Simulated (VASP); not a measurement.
# CsCaH3 (Pm-3m) in VASP: notebook

The runs below take CsCaH3 through single point, with r2SCAN.

Everything below comes from runs of VASP 6.6.1. Logs are shortened: lines on timing, memory, paths and dates and some standing lists are left out, and cuts for length are marked.

**1. The cell of the first run**

The structure is cubic, space group Pm-3m (No. 221). The conventional cell has a = 4.039 Å, b = 4.039 Å, c = 4.039 Å, α = 90.00°, β = 90.00°, γ = 90.00°. Cs (site symmetry m-3m) has 12 H at 2.86 Å and 8 Ca at 3.50 Å within 3.8 Å. Ca (site symmetry m-3m) has 6 H at 2.02 Å within 2.7 Å. H (site symmetry 4/mmm) has 2 Ca at 2.02 Å within 2.7 Å.

**2. Single point, r2SCAN**

POSCAR reads:

```
CsCaH3
1.0
    4.0393248443      0.0000000000      0.0000000000
    0.0000000000      4.0393248443      0.0000000000
    0.0000000000      0.0000000000      4.0393248443
Cs Ca H
1 1 3
Direct
    0.0000000000      0.0000000000      0.0000000000
    0.5000000000      0.5000000000      0.5000000000
    0.5000000000      0.0000000000      0.5000000000
    0.0000000000      0.5000000000      0.5000000000
    0.5000000000      0.5000000000      0.0000000000
```

INCAR.step1 reads:

```
  PREC = Accurate
  ENCUT = 520
  ISMEAR = 0
  SIGMA = 0.1
  LREAL = False
  LASPH = True
  NELM = 80
  NBANDS = 19
  GGA = PE
  ALGO = Normal
  EDIFF = 1E-4
  LWAVE = True
  LCHARG = False
```

INCAR.step2 reads:

```
  PREC = Accurate
  ENCUT = 520
  EDIFF = 1E-6
  ISMEAR = 0
  SIGMA = 0.1
  LREAL = False
  LASPH = True
  NELM = 80
  ALGO = Normal
  ISIF = 2
  LWAVE = False
  LCHARG = False
  METAGGA = R2SCAN
  LMIXTAU = True
  NBANDS = 19
  ISTART = 1
```

KPOINTS reads:

```
Automatic mesh
0
Gamma
  6 6 6
```

Potentials or basis: VASP PAW PBE potentials, release 64 (Cs_sv, Ca_sv, H).

Launch:

```
$ cat potpaw_PBE.64/Cs_sv/POTCAR potpaw_PBE.64/Ca_sv/POTCAR potpaw_PBE.64/H/POTCAR > POTCAR
$ cp INCAR.step1 INCAR
$ mpirun -np 1 vasp_std > vasp.out
$ cp INCAR.step2 INCAR
$ mpirun -np 1 vasp_std > vasp.out
```

OUTCAR:

```text
PREC = Accurate
   ENCUT = 520
   EDIFF = 1E-6
   ISMEAR = 0
   LREAL = False
   LASPH = True
   NELM = 80
   ISIF = 2
   METAGGA = R2SCAN
   ISTART = 1

 ion  position               nearest neighbor table
   1  0.000  0.000  0.000-
   2  0.500  0.500  0.500-   3 2.02   4 2.02   5 2.02   5 2.02   3 2.02   4 2.02
   3  0.500  0.000  0.500-   2 2.02   2 2.02
   4  0.000  0.500  0.500-   2 2.02   2 2.02
   5  0.500  0.500  0.000-   2 2.02   2 2.02

  LATTYP: Found a simple cubic cell.
 ALAT       =     4.0393248443

  Lattice vectors:

 A1 = (   4.0393248443,   0.0000000000,   0.0000000000)
 A2 = (   0.0000000000,   4.0393248443,   0.0000000000)
 A3 = (   0.0000000000,   0.0000000000,   4.0393248443)

Analysis of symmetry for initial positions (statically):
=====================================================================
 Subroutine PRICEL returns:
 Original cell was already a primitive cell.

 Routine SETGRP: Setting up the symmetry group for a
 simple cubic supercell.

 Subroutine GETGRP returns: Found 48 space group operations
 (whereof 48 operations were pure point group operations)
 out of a pool of 48 trial point group operations.

The static configuration has the point symmetry O_h .

Analysis of symmetry for dynamics (positions and initial velocities):
=====================================================================
 Subroutine PRICEL returns:
 Original cell was already a primitive cell.

 Routine SETGRP: Setting up the symmetry group for a
 simple cubic supercell.

 Subroutine GETGRP returns: Found 48 space group operations
 (whereof 48 operations were pure point group operations)
 out of a pool of 48 trial point group operations.

The dynamic configuration has the point symmetry O_h .

 Subroutine INISYM returns: Found 48 space group operations
 (whereof 48 operations are pure point group operations),
 and found     1 'primitive' translations

----------------------------------------------------------------------------------------

                                     Primitive cell

  volume of cell :      65.9062

[... 83 lines left out ...]
   ISPIN  =      1    spin polarized calculation?
   LNONCOLLINEAR =      F non collinear calculations
   LSORBIT =      F    spin-orbit coupling
   LASPH  =      T    aspherical Exc in radial PAW
   ENCUT  =  520.0 eV  38.22 Ry    6.18 a.u.   7.51  7.51  7.51*2*pi/ulx,y,z
   NELM   =     80;   NELMIN=  2; NELMDL=  0     # of ELM steps
   EDIFF  = 0.1E-05   stopping-criterion for ELM
   LREAL  =      F    real-space projection
   EDIFFG = 0.1E-04   stopping-criterion for IOM
   NSW    =      0    number of steps for IOM
   IBRION =     -1    ionic relax: 0-MD 1-quasi-New 2-CG
   NFREE  =      0    steps in history (QN), initial steepest desc. (CG)
   ISIF   =      2    stress and relaxation
   ISYM   =      2    0-nonsym 1-usesym 2-fastsym
   POTIM  = 0.5000    time-step for ionic-motion
   TEBEG  =    0.0;   TEEND  =   0.0 temperature during run
   PSTRESS=    0.0 pullay stress
   NELECT =      22.0000    total number of electrons
   NUPDOWN=      -1.0000    fix difference up-down
   EMIN   =  10.00;   EMAX   =-10.00  energy-range for DOS
   EFERMI =   0.00;   METHOD = LEGACY
   ISMEAR =     0;   SIGMA  =   0.10  broadening in eV -4-tet -1-fermi 0-gaus
   EFERMI_NEDOS =   21; number of points for ismear=-14 and -15
   IALGO  =     38    algorithm
   IMIX   =      4    mixing-type and parameters
     AMIX     =   0.40;   BMIX     =  1.00
     AMIX_MAG =   1.60;   BMIX_MAG =  1.00
  volume/ion in A,a.u.               =      13.18        88.95
  Fermi-wavevector in a.u.,A,eV,Ry     =   1.135639  2.146046 17.547105  1.289676
  Thomas-Fermi vector in A             =   2.272344
   LORBIT       =      0    0 simple, 1 ext, 2 COOP (PROOUT), +10 PAW based schemes
   METAGGA = R2SCAN    functional components
   LHFCALC =     F    Hartree Fock is set to
   AEXX    =    0.0000 exact exchange contribution
   IVDW    =     0    specifies the selected vdW correction
   LEPSILON=     F    determine dielectric tensor
   LRPA    =     F    only Hartree local field effects (RPA)
 non-spin polarized calculation
 Gauss-broadening in eV      SIGMA  =   0.10
  energy-cutoff  :      520.00
  volume of cell :       65.91
 maximum number of plane-waves:      1800
   NGX = 15   NGY = 15   NGZ = 15

 number of electron      21.9999998 magnetization

 Free energy of the ion-electron system (eV)
  ---------------------------------------------------
  ext. energy  EPLUGINS =         0.00000000
  ---------------------------------------------------
  free energy    TOTEN  =       -43.43223325 eV

  energy without entropy =      -43.43223325  energy(sigma->0) =      -43.43223325

 E-fermi :   2.5191     XC(G=0): -10.1842

 val. band max:        2.0068763727   @ k =   0.5000   0.5000   0.0000
 cond. band min:       4.8084513287   @ k =   0.5000   0.5000   0.0000
 fundamental gap:      2.8015749560
 Fermi energy:         2.5191476599

 k-point     1 :       0.0000    0.0000    0.0000
  band No.  band energies     occupation
      1     -37.8705      2.00000
      2     -19.3633      2.00000
      3     -18.1005      2.00000
      4     -18.1005      2.00000
      5     -18.1005      2.00000
      6      -5.4515      2.00000
[... 417 lines left out ...]
      6      -6.3068      2.00000
[... 11 lines left out ...]
     18      12.6564      0.00000
     19      12.6564      0.00000

------------------------ aborting loop because EDIFF is reached ----------------------------------------

  FORCE on cell =-STRESS in cart. coord.  units (eV):
  Direction    XX          YY          ZZ          XY          YZ          ZX
  --------------------------------------------------------------------------------------
  -------------------------------------------------------------------------------------
  Total        8.4224121      8.4224121      8.4224121      0.0000000     -0.0000000      0.0000000
  in kB      204.7484995    204.7484995    204.7484995      0.0000000     -0.0000000      0.0000000
  external PRESSURE =     204.7484995 kB  Pullay stress =       0.0000000 kB

 VOLUME and BASIS-vectors are now :
 -----------------------------------------------------------------------------
  energy-cutoff  :      520.00
  volume of cell :       65.91
      direct lattice vectors                 reciprocal lattice vectors
     4.039324844  0.000000000  0.000000000     0.247566125  0.000000000  0.000000000
     0.000000000  4.039324844  0.000000000     0.000000000  0.247566125  0.000000000
     0.000000000  0.000000000  4.039324844     0.000000000  0.000000000  0.247566125

 POSITION                                       TOTAL-FORCE (eV/Angst)
 -----------------------------------------------------------------------------------
      0.00000      0.00000      0.00000         0.000000      0.000000      0.000000
      2.01966      2.01966      2.01966         0.000000      0.000000      0.000000
      2.01966      0.00000      2.01966         0.000000      0.000000      0.000000
      0.00000      2.01966      2.01966         0.000000      0.000000      0.000000
      2.01966      2.01966      0.00000         0.000000      0.000000      0.000000
 -----------------------------------------------------------------------------------
    total drift:                                0.000000      0.000000      0.000000

  FREE ENERGIE OF THE ION-ELECTRON SYSTEM (eV)
  ---------------------------------------------------
  free  energy   TOTEN  =       -43.4322332494 eV

  energy  without entropy=      -43.4322332494  energy(sigma->0) =      -43.43223325
```

OUTCAR.step1:

```text
PREC = Accurate
   ENCUT = 520
   ISMEAR = 0
   LREAL = False
   LASPH = True
[... 664 lines left out ...]
      2.01966      2.01966      2.01966         0.000000      0.000000      0.000000
      2.01966      0.00000      2.01966         0.000000      0.000000      0.000000
      0.00000      2.01966      2.01966         0.000000      0.000000      0.000000
      2.01966      2.01966      0.00000         0.000000      0.000000      0.000000
 -----------------------------------------------------------------------------------
    total drift:                                0.000000      0.000000      0.000000

  FREE ENERGIE OF THE ION-ELECTRON SYSTEM (eV)
  ---------------------------------------------------
  free  energy   TOTEN  =       -13.3633446937 eV

  energy  without entropy=      -13.3633446937  energy(sigma->0) =      -13.36334469
```

OSZICAR.step1:

```text
N       E                     dE             d eps       ncg     rms          rms(c)
DAV:   1     0.150250546116E+03    0.15025E+03   -0.10922E+04   760   0.109E+03
DAV:   2    -0.623024725923E+01   -0.15648E+03   -0.15278E+03   929   0.269E+02
DAV:   3    -0.154281753270E+02   -0.91979E+01   -0.91446E+01  1210   0.565E+01
DAV:   4    -0.157511346696E+02   -0.32296E+00   -0.32264E+00  1036   0.732E+00
DAV:   5    -0.157548961186E+02   -0.37614E-02   -0.37613E-02  1008   0.830E-01    0.756E+00
DAV:   6    -0.138768370006E+02    0.18781E+01   -0.15157E+00   858   0.647E+00    0.371E+00
DAV:   7    -0.133501270309E+02    0.52671E+00   -0.24013E+00   929   0.753E+00    0.872E-01
DAV:   8    -0.133765943323E+02   -0.26467E-01   -0.28066E-01   826   0.291E+00    0.542E-01
DAV:   9    -0.133632223088E+02    0.13372E-01   -0.43465E-02   881   0.115E+00    0.872E-02
DAV:  10    -0.133635777180E+02   -0.35541E-03   -0.53077E-03   832   0.419E-01    0.108E-01
DAV:  11    -0.133633497771E+02    0.22794E-03   -0.66875E-04   950   0.124E-01    0.291E-02
DAV:  12    -0.133633446937E+02    0.50835E-05   -0.15395E-04   619   0.664E-02
   1 F= -.13363345E+02 E0= -.13363345E+02  d E =-.149662E-14
```

Wall time 2 min (1 thread of Intel Xeon 8259CL, shared host); peak memory 0.19 GiB.

What came out:

| Property | Result |
| --- | --- |
| Free energy | -43.4322 eV |
| Pressure | 20.5 GPa |
| Band gap on the k mesh | 2.80 eV |

Caveat: the cell stands under pressure; the PAW data sets were made with another functional, which shifts forces and pressure a little; spin-orbit coupling is left out, which moves the levels of the heavy elements. A k mesh can miss the band edges.

(Continued in part 2 of 2.)
